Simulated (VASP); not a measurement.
# Si (P6_3/mmc) in VASP: further runs

The runs below take Si through relaxation of cell and atoms, with PBE+D3(BJ).

Program: VASP 6.6.1. These are calculated values, not measurements. Logs are shortened: lines on timing, memory, paths and dates and some standing lists are left out, and cuts for length are marked.

## 1. The crystal as given

The structure is hexagonal, space group P6_3/mmc (No. 194). The conventional cell has a = 3.831 Å, b = 3.831 Å, c = 6.333 Å, α = 90.00°, β = 90.00°, γ = 120.00°. Si (site symmetry 3m) is surrounded by 4 Si at 2.35 to 2.37 Å.

This isn't the form of Si at room conditions, which is diamond.

## 2. Relaxation of cell and atoms, PBE+D3(BJ), target pressure 20 GPa, at which the enthalpy is minimised

INCAR reads:

```
ALGO = Normal ; EDIFF = 1E-7
EDIFFG = -0.01 ; ENCUT = 600
GGA = PE ; IBRION = 2
ISIF = 3 ; ISMEAR = -1
IVDW = 12 ; LASPH = True
LCHARG = False ; LREAL = False
LWAVE = False ; NELM = 100
NSW = 80 ; PREC = Accurate
PSTRESS = 200.0 ; SIGMA = 0.1
```

KPOINTS reads:

```
k-points
0
Gamma
  8 8 4
```

POSCAR reads:

```
Si
1.0
    3.8313174600      0.0000000000      0.0000000000
   -1.9156587300      3.3180182500      0.0000000000
    0.0000000000      0.0000000000      6.3326220000
Si
4
Direct
    0.3333333301      0.6666666707      0.0630095006
    0.6666666699      0.3333333293      0.5630095006
    0.3333333301      0.6666666707      0.4369904994
    0.6666666699      0.3333333293      0.9369904994
```

Potentials or basis: VASP PAW PBE potentials, release 64 (Si).

Run with:

```bash
cat potpaw_PBE.64/Si/POTCAR > POTCAR
mpirun -np 1 vasp_std > vasp.out
```

OUTCAR:

```text
EDIFF = 1E-7
   EDIFFG = -0.01
   ENCUT = 600
   GGA = PE
   IBRION = 2
   ISIF = 3
   ISMEAR = -1
   IVDW = 12
   LASPH = True
   LREAL = False
   NELM = 100
   NSW = 80
   PREC = Accurate
   PSTRESS = 200.0
 IVDW          = 12

 ion  position               nearest neighbor table
   1  0.333  0.667  0.063-   4 2.35   4 2.35   4 2.35   3 2.37
   2  0.667  0.333  0.563-   3 2.35   3 2.35   3 2.35   4 2.37
   3  0.333  0.667  0.437-   2 2.35   2 2.35   2 2.35   1 2.37
   4  0.667  0.333  0.937-   1 2.35   1 2.35   1 2.35   2 2.37

  LATTYP: Found a hexagonal cell.
 ALAT       =     3.8313174600
 C/A-ratio  =     1.6528575526

  Lattice vectors:

 A1 = (   3.8313174600,   0.0000000000,   0.0000000000)
 A2 = (  -1.9156587300,   3.3180182500,   0.0000000000)
 A3 = (   0.0000000000,   0.0000000000,   6.3326220000)

Analysis of symmetry for initial positions (statically):
=====================================================================
 Subroutine PRICEL returns:
 Original cell was already a primitive cell.

 Routine SETGRP: Setting up the symmetry group for a
 hexagonal supercell.

 Subroutine GETGRP returns: Found 24 space group operations
 (whereof 12 operations were pure point group operations)
 out of a pool of 24 trial point group operations.

The static configuration has the point symmetry D_3d.
 The point group associated with its full space group is D_6h.

Analysis of symmetry for dynamics (positions and initial velocities):
=====================================================================
 Subroutine PRICEL returns:
 Original cell was already a primitive cell.

 Routine SETGRP: Setting up the symmetry group for a
 hexagonal supercell.

 Subroutine GETGRP returns: Found 24 space group operations
 (whereof 12 operations were pure point group operations)
 out of a pool of 24 trial point group operations.

The dynamic configuration has the point symmetry D_3d.
 The point group associated with its full space group is D_6h.

 Subroutine INISYM returns: Found 24 space group operations
 (whereof 12 operations are pure point group operations),
 and found     1 'primitive' translations

----------------------------------------------------------------------------------------

                                     Primitive cell

  volume of cell :      80.5027

  direct lattice vectors                    reciprocal lattice vectors
     3.831317460  0.000000000  0.000000000     0.261006823  0.150692360  0.000000000
    -1.915658730  3.318018250  0.000000000     0.000000000  0.301384720  0.000000000
     0.000000000  0.000000000  6.332622000     0.000000000  0.000000000  0.157912473

  length of vectors
     3.831317460  3.831317460  6.332622000     0.301384720  0.301384720  0.157912473

  position of ions in fractional coordinates (direct lattice)
     0.333333330  0.666666671  0.063009501
     0.666666670  0.333333329  0.563009501
     0.333333330  0.666666671  0.436990499
     0.666666670  0.333333329  0.936990499

  ion indices of the primitive-cell ions
   primitive index   ion index
                 1           1
                 2           2
                 3           3
                 4           4

----------------------------------------------------------------------------------------

 KPOINTS: k-points

Automatic generation of k-mesh.
 Grid dimensions read from file:
 generate k-points for:    8    8    4

 Generating k-lattice:

  Cartesian coordinates                     Fractional coordinates (reciprocal lattice)
     0.032625853  0.018836545  0.000000000     0.125000000  0.000000000  0.000000000
     0.000000000  0.037673090  0.000000000     0.000000000  0.125000000  0.000000000
     0.000000000  0.000000000  0.039478118     0.000000000  0.000000000  0.250000000

  Length of vectors
     0.037673090  0.037673090  0.039478118

  Shift w.r.t. Gamma in fractional coordinates (k-lattice)
     0.000000000  0.000000000  0.000000000

 Subroutine IBZKPT returns following result:
 ===========================================

 Found     30 irreducible k-points:

 Following reciprocal coordinates:
            Coordinates               Weight
  0.000000  0.000000  0.000000      1.000000
  0.125000  0.000000  0.000000      6.000000
  0.250000  0.000000  0.000000      6.000000
  0.375000 -0.000000  0.000000      6.000000
  0.500000  0.000000  0.000000      3.000000
  0.125000  0.125000  0.000000      6.000000
[... 16 lines left out ...]
  0.250000  0.000000  0.500000      6.000000
  0.375000 -0.000000  0.500000      6.000000
 [... further k-points ...]
   k-points           NKPTS =     30   k-points in BZ     NKDIM =     30   number of bands    NBANDS=     12
   number of dos      NEDOS =    301   number of ions     NIONS =      4
   total plane-waves  NPLWV =  55296
   dimension x,y,z NGX =    32 NGY =   32 NGZ =   54
   dimension x,y,z NGXF=    64 NGYF=   64 NGZF=  108
   ions per type =               4
   NGX,Y,Z   is equivalent  to a cutoff of  13.89, 13.89, 14.18 a.u.
   NGXF,Y,Z  is equivalent  to a cutoff of  27.77, 27.77, 28.35 a.u.
 SYSTEM =  unknown system
   PREC   = accura    normal or accurate (medium, high low for compatibility)
   ISTART =      0    job   : 0-new  1-cont  2-samecut
   ICHARG =      2    charge: 1-file 2-atom 10-const
   ISPIN  =      1    spin polarized calculation?
   LNONCOLLINEAR =      F non collinear calculations
   LSORBIT =      F    spin-orbit coupling
   LASPH  =      T    aspherical Exc in radial PAW
   ENCUT  =  600.0 eV  44.10 Ry    6.64 a.u.   7.65  7.65 12.65*2*pi/ulx,y,z
   NELM   =    100;   NELMIN=  2; NELMDL= -5     # of ELM steps
   EDIFF  = 0.1E-06   stopping-criterion for ELM
   LREAL  =      F    real-space projection
   EDIFFG = -.1E-01   stopping-criterion for IOM
   NSW    =     80    number of steps for IOM
   IBRION =      2    ionic relax: 0-MD 1-quasi-New 2-CG
   NFREE  =      1    steps in history (QN), initial steepest desc. (CG)
   ISIF   =      3    stress and relaxation
   ISYM   =      2    0-nonsym 1-usesym 2-fastsym
   POTIM  = 0.5000    time-step for ionic-motion
   TEBEG  =    0.0;   TEEND  =   0.0 temperature during run
   PSTRESS=  200.0 pullay stress
   NELECT =      16.0000    total number of electrons
   NUPDOWN=      -1.0000    fix difference up-down
   EMIN   =  10.00;   EMAX   =-10.00  energy-range for DOS
   EFERMI =   0.00;   METHOD = LEGACY
   ISMEAR =    -1;   SIGMA  =   0.10  broadening in eV -4-tet -1-fermi 0-gaus
   EFERMI_NEDOS =   21; number of points for ismear=-14 and -15
   IALGO  =     38    algorithm
   IMIX   =      4    mixing-type and parameters
     AMIX     =   0.40;   BMIX     =  1.00
     AMIX_MAG =   1.60;   BMIX_MAG =  1.00
  volume/ion in A,a.u.               =      20.13       135.81
  Fermi-wavevector in a.u.,A,eV,Ry     =   0.955384  1.805414 12.418837  0.912759
  Thomas-Fermi vector in A             =   2.084217
   LORBIT       =      0    0 simple, 1 ext, 2 COOP (PROOUT), +10 PAW based schemes
   GGA     = PE    functional components
   LHFCALC =     F    Hartree Fock is set to
   AEXX    =    0.0000 exact exchange contribution
   IVDW    =    12    specifies the selected vdW correction
   LEPSILON=     F    determine dielectric tensor
   LRPA    =     F    only Hartree local field effects (RPA)
 conjugate gradient relaxation of ions
 non-spin polarized calculation
  energy-cutoff  :      600.00
  volume of cell :       80.50
 maximum number of plane-waves:      2738
 NGX is ok and might be reduce to    32
   NGX = 15   NGY = 15   NGZ = 25

--------------------------------------- Ionic step        1  -------------------------------------------

 number of electron      16.0000000 magnetization

 Free energy of the ion-electron system (eV)
  ---------------------------------------------------
  ext. energy  EPLUGINS =         0.00000000
  ---------------------------------------------------
  free energy    TOTEN  =       -21.64805739 eV

  energy without entropy =      -21.64525648  energy(sigma->0) =      -21.64665693

 E-fermi :   6.1856     XC(G=0):  -9.3843

 val. band max:        6.0275271131   @ k =   0.0000   0.0000   0.0000
 cond. band min:       6.4466148086   @ k =   0.5000   0.0000   0.0000
 fundamental gap:      0.4190876955
 Fermi energy:         6.1856186918

 k-point     1 :       0.0000    0.0000    0.0000
  band No.  band energies     occupation
      1      -6.1631      2.00000
      2      -3.8794      2.00000
      3      -1.1852      2.00000
      4       4.5105      2.00000
      5       4.5105      2.00000
      6       5.6753      1.98791
      7       6.0275      1.65867
      8       6.0275      1.65867
      9       7.0614      0.00031
     10       8.0321      0.00000
     11       8.0321      0.00000
     12       8.3732      0.00000
[... 837 lines left out ...]
  FREE ENERGIE OF THE ION-ELECTRON SYSTEM (eV)
  ---------------------------------------------------
  free  energy   TOTEN  =       -22.3698832907 eV

  energy  without entropy=      -22.3634938432  energy(sigma->0) =      -22.36668857

  enthalpy is  TOTEN    =       -13.7674081287 eV   P V=        8.6024751620

[... ionic steps 4 to 9 ...]

--------------------------------------- Ionic step       10  -------------------------------------------

 number of electron      16.0000001 magnetization

------------------------ aborting loop because EDIFF is reached ----------------------------------------

 Edisp (eV)   -1.47944

 E8    (eV) :    -0.6136
[... 77 lines left out ...]
  enthalpy is  TOTEN    =       -13.7731842879 eV   P V=        8.5028784687

--------------------------------------- Ionic step       12  -------------------------------------------

 number of electron      16.0000001 magnetization

 Free energy of the ion-electron system (eV)
  ---------------------------------------------------
  ext. energy  EPLUGINS =         0.00000000
  ---------------------------------------------------
  free energy    TOTEN  =       -20.79555369 eV

  energy without entropy =      -20.78860770  energy(sigma->0) =      -20.79208070

 E-fermi :   7.8885     XC(G=0): -10.0552

 val. band max:        7.5924552278   @ k =   0.1250   0.0000   0.0000
 cond. band min:       7.9570898927   @ k =   0.5000   0.0000   0.0000
 fundamental gap:      0.3646346649
 Fermi energy:         7.8884739163

 k-point     1 :       0.0000    0.0000    0.0000
  band No.  band energies     occupation
      1      -5.5819      2.00000
      2      -2.8639      2.00000
      3      -0.2921      2.00000
      4       6.1887      2.00000
      5       6.1887      2.00000
      6       7.3977      1.98532
      7       7.9731      0.60028
      8       7.9731      0.60027
      9       9.4558      0.00000
     10       9.8121      0.00000
     11       9.8121      0.00000
     12      10.3185      0.00000
[... 380 lines left out ...]
  FREE ENERGIE OF THE ION-ELECTRON SYSTEM (eV)
  ---------------------------------------------------
  free  energy   TOTEN  =       -22.2749154471 eV

  energy  without entropy=      -22.2679694556  energy(sigma->0) =      -22.27144245

  enthalpy is  TOTEN    =       -13.7731880555 eV   P V=        8.5017273916

 reached required accuracy - stopping structural energy minimisation
```

Wall time 5.3 min (1 thread of AMD EPYC 7R13, shared host); peak memory 0.2 GiB.

What came out:

```yaml
Free_energy: -22.2749 eV
Relaxed_volume: 17.03 Å³/atom
Relaxed_cell: a = 3.618 Å, b = 3.618 Å, c = 6.008 Å, α = 90.00°, β = 90.00°, γ = 120.00°
Space_group_after_relaxing_to_0.05_Å: P6_3/mmc (No. 194)
Energy_change_on_relaxing_the_enthalpy_is_what_falls: +155.2 meV/atom
Ionic_steps: 12
Pressure_after_relaxing: 20.0 GPa
Largest_force_after_relaxing: 0.006 eV/Å
Band_gap_on_the_k_mesh: none (metal or under the smearing width)
Dispersion_energy_per_atom: -0.370 eV
```

Forces in eV/Å, atoms in the order of the input:
```
Si   0.000  0.000 -0.006
Si   0.000  0.000 -0.006
Si   0.000  0.000  0.006
Si   0.000  0.000  0.006
```

The path:
```
step  energy change (eV)  largest force (eV/Å)  pressure (GPa)  volume (Å³)
   1              0.0000                0.0021           -1.07        80.50
   2              4.8458                0.3983           82.27        53.43
   3              0.5258                0.0816           18.10        68.91
   4              0.6004                0.0880           19.64        68.28
   5              0.6291                0.0901           20.22        68.05
   6              0.6300                0.0331           20.22        68.04
   7              0.6297                0.0122           20.22        68.04
   8              0.6107                0.0074           19.83        68.19
   9              0.6112                0.0069           19.84        68.18
  10              0.6212                0.0114           20.04        68.10
  11              0.6196                0.0107           20.01        68.12
  12              0.6208                0.0056           20.03        68.11
```

Final structure:
```xyz
4
Lattice="3.6178 0.0000 0.0000 -1.8089 3.1331 0.0000 0.0000 0.0000 6.0085" Properties=species:S:1:pos:R:3 pbc="T T T"
Si    0.0000    2.0887    0.3839
Si    1.8089    1.0444    3.3882
Si    0.0000    2.0887    2.6203
Si    1.8089    1.0444    5.6246
```

Caveat: the cell is relaxed towards a set pressure, so the enthalpy falls and the energy may rise; the volume moved by over 15 % at a fixed basis, so the end points are rough; pairwise dispersion overbinds metals, which lowers pressure and volume.

(Continued in part 2 of 2.)
